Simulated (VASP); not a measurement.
Wanted: the native input for a VASP 6.6.1 run.

* Task: electric field gradients
* Functional: r2SCAN
* Potentials or basis: VASP PAW PBE potentials, release 64 (Cd, Ag)
* Cutoff: 520 eV
* k mesh: 14 × 14 × 14
* Occupations: fermi-dirac, width 0.05 eV
* Spin: no spin polarisation
* Dipole correction: no
* Further INCAR settings: ALGO = Normal; EDIFF = 1e-08; NBANDS = 18

The system is CdAg.

```xyz
2
Lattice="1.3414 0.7744 4.2472 -1.3414 0.7744 4.2472 0.0000 -1.5489 4.2472" Properties=species:S:1:pos:R:3 pbc="T T T"
Cd    0.0000    0.0000    6.3708
Ag    0.0000    0.0000    0.0000
```

The input as run:

POSCAR

```
CdAg
1.0
    1.3413607687      0.7744350009      4.2471903898
   -1.3413607687      0.7744350009      4.2471903898
    0.0000000000     -1.5488700017      4.2471903898
Cd Ag
1 1
Direct
    0.5000000000      0.5000000000      0.5000000000
    0.0000000000      0.0000000000      0.0000000000
```

INCAR.step1

```
ALGO = Normal
EDIFF = 1E-4
ENCUT = 520
GGA = PE
ISMEAR = -1
LASPH = True
LCHARG = False
LREAL = False
LWAVE = True
NBANDS = 18
NELM = 100
PREC = Accurate
SIGMA = 0.05
```

INCAR.step2

```
ALGO = Normal
EDIFF = 1E-8
ENCUT = 520
ISIF = 2
ISMEAR = -1
ISTART = 1
LASPH = True
LCHARG = False
LEFG = True
LMIXTAU = True
LREAL = False
LWAVE = False
METAGGA = R2SCAN
NBANDS = 18
NELM = 100
PREC = Accurate
SIGMA = 0.05
```

KPOINTS

```
k-points
0
Gamma
  14 14 14
```

Potentials or basis: VASP PAW PBE potentials, release 64 (Cd, Ag).

Launch:

```bash
$ cat potpaw_PBE.64/Cd/POTCAR potpaw_PBE.64/Ag/POTCAR > POTCAR
$ cp INCAR.step1 INCAR
$ mpirun -np 1 vasp_std > vasp.out
$ cp INCAR.step2 INCAR
$ mpirun -np 1 vasp_std > vasp.out
```

It gave:

```
Pressure                                : 81.9 GPa
Band gap on the k mesh                  : zero (an odd number of electrons rules out a gap without spin polarisation)
Largest electric field gradient by atom : Cd -43.8; Ag +1.7 V/Å²
```

Caveat: the stress differs along the axes, from 80 to 86 GPa; without QUAD_EFG the Cq values of the log hold for a quadrupole moment of 1 mb, not for the nuclei; the PAW data sets were made with another functional, which shifts forces and pressure a little.

Wall time 11 min on 1 thread of Intel(R) Xeon(R) Platinum 8488C (Sapphire Rapids), with other jobs on the host, peak memory 0.33 GiB.
